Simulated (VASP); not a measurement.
# SrHfO3: lattice, stiffness and zone-centre modes, part 2 of 2

What lattice, stiffness and vibrations does SrHfO3 have at one level of theory? The starting structure is a measured crystal structure from the Crystallography Open Database. All runs use PBEsol.

VASP 6.6.1.

So far. Step 3 (Elastic constants): The elastic tensor has C11 = 377.3, C12 = 77.0, C44 = 84.6 GPa; its Hill averages are a bulk modulus of 177.1 and a shear modulus of 106.7 GPa. Step 4 (Modes of the relaxed cell): The zone-centre modes at 13.738 Å³ an atom are T1u (3) 597.6, T1u (2) 188.7, T2u 135.0, T1u (1) -32.1 cm⁻¹.

### 5. Modes at 0.97 of that volume

Level of this step: PBEsol; plane waves and PAW (Hf_pv, Sr_sv, O) (VASP).

Shape and positions were first relaxed at this volume, in a run that isn't shown.

Input file INCAR:

```
SYSTEM = SrHfO3
PREC = Accurate
ENCUT = 560
EDIFF = 1E-08
NELM = 100
ISMEAR = 0
SIGMA = 0.03
LREAL = .FALSE.
ALGO = Normal
GGA = PS
NBANDS = 25
LASPH = .TRUE.
LORBIT = 11
LWAVE = .FALSE.
LCHARG = .FALSE.
KPAR = 8
IBRION = 8
LEPSILON = .TRUE.
LPEAD = .TRUE.
ISIF = 2
```

Input file POSCAR:

```
SrHfO3
1.0
    4.0540190649      0.0000000000      0.0000000000
    0.0000000000      4.0540190649      0.0000000000
    0.0000000000      0.0000000000      4.0540190649
Hf Sr O
1 1 3
Direct
    0.0000000000      0.0000000000      0.0000000000
    0.5000000000      0.5000000000      0.5000000000
    0.0000000000      0.0000000000      0.5000000000
    0.0000000000      0.5000000000      0.0000000000
    0.5000000000      0.0000000000      0.0000000000
```

Input file KPOINTS:

```
Automatic mesh
0
Gamma
8 8 8
0 0 0
```

Potentials, in the order of the species: Hf_pv, Sr_sv and O (PBE family, release 64).

Command:

```sh
mpirun -np 8 vasp_std
```

The log of the run:

```text
[... set-up lines as in an earlier step ...]
 entering main loop
       N       E                     dE             d eps       ncg     rms          rms(c)
DAV:   1     0.229427119762E+03    0.22943E+03   -0.22021E+04  1750   0.157E+03
DAV:   2    -0.383756902463E+02   -0.26780E+03   -0.26076E+03  2207   0.357E+02
DAV:   3    -0.508447094853E+02   -0.12469E+02   -0.12429E+02  2590   0.737E+01
DAV:   4    -0.511785842775E+02   -0.33387E+00   -0.33350E+00  2664   0.833E+00
[...]
DAV:  14    -0.450881766556E+02    0.86465E-06   -0.41941E-06  2230   0.146E-02    0.344E-02
DAV:  15    -0.450881763206E+02    0.33496E-06   -0.73241E-07  2218   0.566E-03    0.409E-03
DAV:  16    -0.450881763229E+02   -0.22169E-08   -0.64107E-08  2399   0.169E-03
   1 F= -.45088176E+02 E0= -.45088176E+02  d E =-.511565E-17
 Linear response reoptimize wavefunctions to high precision
DAV:   1    -0.450881762786E+02    0.44262E-07   -0.58347E-09  1948   0.535E-04
DAV:   2    -0.450881762785E+02    0.58208E-10   -0.20561E-10  1267   0.928E-05
 Linear response to external field (no local field effect), progress :
[...]
RMM:  13    -0.367710362575E+00   -0.96458E-08   -0.65818E-08 14389   0.239E-04    0.443E-06
 first order change of Fermi-energy   0.63311E-03
 force on displaced ion       3 direction 1 :  -1.666   0.000   0.000
 Born effective charge ion    3 direction 1 :  -1.872   0.000   0.000
 Linear response progress:
  Degree of freedom:   4/  4
       N       E                     dE             d eps       ncg     rms          rms(c)
RMM:   1    -0.380952112871E+00   -0.38095E+00    0.34056E-01  7212   0.299E+00
RMM:   2    -0.373062798787E+00    0.78893E-02   -0.28845E-02  6234   0.514E-01    0.144E+00
RMM:   3    -0.374768071839E+00   -0.17053E-02   -0.30904E-03  6045   0.212E-01    0.747E-01
RMM:   4    -0.376813452767E+00   -0.20454E-02   -0.96870E-04  6114   0.140E-01    0.120E-01
[...]
RMM:  17    -0.376999729403E+00    0.19244E-09   -0.25261E-07  6823   0.237E-04    0.392E-07
RMM:  18    -0.376999729212E+00    0.19095E-09   -0.25654E-07  6577   0.236E-04    0.137E-07
RMM:  19    -0.376999729270E+00   -0.57879E-10   -0.25567E-07  6469   0.236E-04    0.550E-08
 first order change of Fermi-energy  -0.10023E-03
 force on displaced ion       3 direction 3 :  -0.000  -0.000 -22.041
 Born effective charge ion    3 direction 3 :   0.000   0.000  -4.573
 Born effective charges drift removed
 Linear response finished
```

The job ended after 5 min (8 MPI ranks of Intel Xeon 6975P-C (Granite Rapids), shared host; peak memory 6.5 GiB; 26 min of CPU time).

From OUTCAR (step 5):

```text
  Total        2.3865219      2.3865219      2.3865219     -0.0000000      0.0000000      0.0000000
  in kB       57.3876762     57.3876762     57.3876762     -0.0000000      0.0000000      0.0000000
  external PRESSURE =      57.3876762 kB  Pullay stress =       0.0000000 kB

 POSITION                                       TOTAL-FORCE (eV/Angst)
 -----------------------------------------------------------------------------------
      0.00000      0.00000      0.00000         0.000000      0.000000      0.000000
      2.02701      2.02701      2.02701         0.000000      0.000000      0.000000
      0.00000      0.00000      2.02701         0.000000      0.000000      0.000000
      0.00000      2.02701      0.00000         0.000000      0.000000      0.000000
      2.02701      0.00000      0.00000         0.000000      0.000000      0.000000
 -----------------------------------------------------------------------------------
    total drift:                                0.000000      0.000000     -0.000000

 MACROSCOPIC STATIC DIELECTRIC TENSOR (including local field effects in DFT)
 ------------------------------------------------------
           4.430358    -0.000000    -0.000000
           0.000000     4.430358    -0.000000
           0.000000     0.000000     4.430358
 ------------------------------------------------------

 MACROSCOPIC STATIC DIELECTRIC TENSOR IONIC CONTRIBUTION
 ------------------------------------------------------
        1033.668455    -0.000000    -0.000000
          -0.000000  1033.668455     0.000000
          -0.000000     0.000000  1033.668455
 ------------------------------------------------------

[... 1 part as in an earlier step ...]

[... 1 further part left out ...]
```

The zone-centre modes at 13.326 Å³ an atom are T1u (3) 642.0, T1u (2) 185.0, T2u 118.6, T1u (1) 20.7 cm⁻¹.

### 6. Modes at 1.03 of that volume

Shape and positions were first relaxed at this volume, in a run that isn't shown.

INCAR is that of step 5.

Changes to POSCAR since step 5:

```diff
@@ -2,5 +2,5 @@
 1.0
-    4.0540190649      0.0000000000      0.0000000000
-    0.0000000000      4.0540190649      0.0000000000
-    0.0000000000      0.0000000000      4.0540190649
+    4.1359405115      0.0000000000      0.0000000000
+    0.0000000000      4.1359405115      0.0000000000
+    0.0000000000      0.0000000000      4.1359405115
 Hf Sr O
```

KPOINTS is that of step 5.

Command:

```sh
mpirun -np 8 vasp_std
```

The log of the run:

```text
[... set-up lines as in an earlier step ...]
 entering main loop
       N       E                     dE             d eps       ncg     rms          rms(c)
DAV:   1     0.225961239590E+03    0.22596E+03   -0.22033E+04  1750   0.157E+03
DAV:   2    -0.380602535812E+02   -0.26402E+03   -0.25757E+03  2219   0.356E+02
DAV:   3    -0.509082286253E+02   -0.12848E+02   -0.12804E+02  2581   0.743E+01
DAV:   4    -0.512831809120E+02   -0.37495E+00   -0.37451E+00  2695   0.864E+00
[...]
DAV:  16    -0.450973398919E+02   -0.26252E-07   -0.75188E-08  2296   0.186E-03    0.179E-03
DAV:  17    -0.450973398307E+02    0.61144E-07   -0.84168E-09  1554   0.632E-04    0.300E-04
DAV:  18    -0.450973398343E+02   -0.35716E-08   -0.11716E-09  1198   0.216E-04
   1 F= -.45097340E+02 E0= -.45097340E+02  d E =-.269928E-13
 Linear response reoptimize wavefunctions to high precision
DAV:   1    -0.450973398325E+02    0.17717E-08   -0.40291E-10  1219   0.116E-04
DAV:   2    -0.450973398326E+02   -0.28194E-10   -0.14364E-10  1085   0.535E-05
 Linear response to external field (no local field effect), progress :
[...]
RMM:  13    -0.367293787557E+00   -0.91034E-08   -0.44889E-08 14438   0.170E-04    0.380E-06
 first order change of Fermi-energy   0.53330E-03
 force on displaced ion       3 direction 1 :  -2.118   0.000   0.000
 Born effective charge ion    3 direction 1 :  -1.852   0.000   0.000
 Linear response progress:
  Degree of freedom:   4/  4
       N       E                     dE             d eps       ncg     rms          rms(c)
RMM:   1    -0.379980047636E+00   -0.37998E+00    0.33110E-01  7142   0.296E+00
RMM:   2    -0.371862086129E+00    0.81180E-02   -0.29832E-02  6237   0.525E-01    0.125E+00
RMM:   3    -0.373491082233E+00   -0.16290E-02   -0.32100E-03  6082   0.208E-01    0.644E-01
RMM:   4    -0.375330239803E+00   -0.18392E-02   -0.87644E-04  6151   0.134E-01    0.112E-01
[...]
RMM:  11    -0.375546298016E+00   -0.25192E-06    0.54632E-09  8276   0.244E-04    0.247E-05
RMM:  12    -0.375546278250E+00    0.19766E-07   -0.36506E-08  8372   0.193E-04    0.599E-06
RMM:  13    -0.375546284366E+00   -0.61159E-08   -0.29194E-08  8345   0.175E-04    0.393E-06
 first order change of Fermi-energy   0.50410E-02
 force on displaced ion       3 direction 3 :  -0.000   0.000 -16.049
 Born effective charge ion    3 direction 3 :   0.000   0.000  -4.592
 Born effective charges drift removed
 Linear response finished
```

It took 4.5 min on 8 MPI ranks; peak memory 6.7 GiB.

From OUTCAR (step 6):

```text
  Total       -2.1548850     -2.1548850     -2.1548850     -0.0000000     -0.0000000      0.0000000
  in kB      -48.7991021    -48.7991021    -48.7991021     -0.0000000     -0.0000000      0.0000000
  external PRESSURE =     -48.7991021 kB  Pullay stress =       0.0000000 kB

 POSITION                                       TOTAL-FORCE (eV/Angst)
 -----------------------------------------------------------------------------------
      0.00000      0.00000      0.00000         0.000000      0.000000      0.000000
      2.06797      2.06797      2.06797         0.000000      0.000000      0.000000
      0.00000      0.00000      2.06797         0.000000      0.000000      0.000000
      0.00000      2.06797      0.00000         0.000000      0.000000      0.000000
      2.06797      0.00000      0.00000         0.000000      0.000000      0.000000
 -----------------------------------------------------------------------------------
    total drift:                                0.000000      0.000000     -0.000000

 MACROSCOPIC STATIC DIELECTRIC TENSOR (including local field effects in DFT)
 ------------------------------------------------------
           4.431950     0.000000    -0.000000
           0.000000     4.431950    -0.000000
           0.000000     0.000000     4.431950
 ------------------------------------------------------

 MACROSCOPIC STATIC DIELECTRIC TENSOR IONIC CONTRIBUTION
 ------------------------------------------------------
           6.363021    -0.000000     0.000000
          -0.000000     6.363021     0.000000
           0.000000    -0.000000     6.363021
 ------------------------------------------------------

[... 1 part as in an earlier step ...]

[... 1 further part left out ...]
```

The zone-centre modes at 14.150 Å³ an atom are T1u (3) 556.6, T1u (2) 189.0, T2u 149.8, T1u (1) -48.4 cm⁻¹.

### 7. Comparison

```csv
run,volume (Å³/atom),T1u (3),T1u (2),T2u,T1u (1),core minutes
relaxation,13.738,-,-,-,-,0.96
elastic constants,13.738,-,-,-,-,41.9
modes of the relaxed cell,13.738,597.6,188.7,135.0,-32.1,34.9
modes at 0.97 of that volume,13.326,642.0,185.0,118.6,20.7,39.9
modes at 1.03 of that volume,14.15,556.6,189.0,149.8,-48.4,36.0
```

Modes are in cm⁻¹, degenerate ones as one, matched by symmetry and order. A number in brackets counts the listed modes of one symmetry from the lowest. The symmetry labels come from an automatic analysis and can be wrong where levels nearly coincide. Core minutes are wall time times ranks of the run shown, on a shared host.

### 8. Summary of results

```json
{"relaxed volume": "13.74 Å³/atom", "bulk modulus from two volumes": "176 GPa", "Hill shear modulus": "107 GPa", "mode T1u (3)": "597.6 cm⁻¹", "mode T1u (2)": "188.7 cm⁻¹", "mode T2u": "135.0 cm⁻¹", "mode T1u (1)": "-32.1 cm⁻¹", "Grüneisen parameter of T1u (3)": "2.38", "Grüneisen parameter of T1u (2)": "-0.36", "Grüneisen parameter of T2u": "-3.89"}
```

**Reading.** At the PBEsol level SrHfO3 relaxes to 13.74 Å³ an atom. The bulk modulus is 176.4 GPa from the pressures at two volumes and 177.1 GPa as the Hill average of the elastic tensor, so the two routes agree. The mode Grüneisen parameters, from the cells at 0.97 and 1.03 of the volume, run from -3.89 (T2u) to 2.38 (T1u (3)). Levels that come within 1 cm⁻¹ of another or under 2 cm⁻¹, or whose frequency doesn't run one way with the volume, are left out of this. Soft modes change by more than one parameter describes: T1u (1) goes from 20.7 to -48.4 cm⁻¹ between the two cells. Imaginary modes appear in the modes of the relaxed cell and modes at 1.03 of that volume, given as negative numbers, so the symmetric structure may be unstable. The dielectric constants and Born charges in the logs aren't compared here; at a small gap they can be far off, and in a run without a gap they mean nothing. The frequencies are harmonic, and the splitting of polar modes by their long-range field is left out. All values are for a static lattice. Further runs on this material are not shown.

[Lines on the potential files, build, host, timing and source positions are cut from VASP's logs without a mark.]

[Logs are printed without paths, hosts, clocks, repeated set-up lines and the standing remarks that a program may print on its own settings, such as how far it seeks lower states.]

[Hosts, paths, dates, database ids (printed as entryN), source tags and the programs' standing remarks are cut or masked in the printed files.]
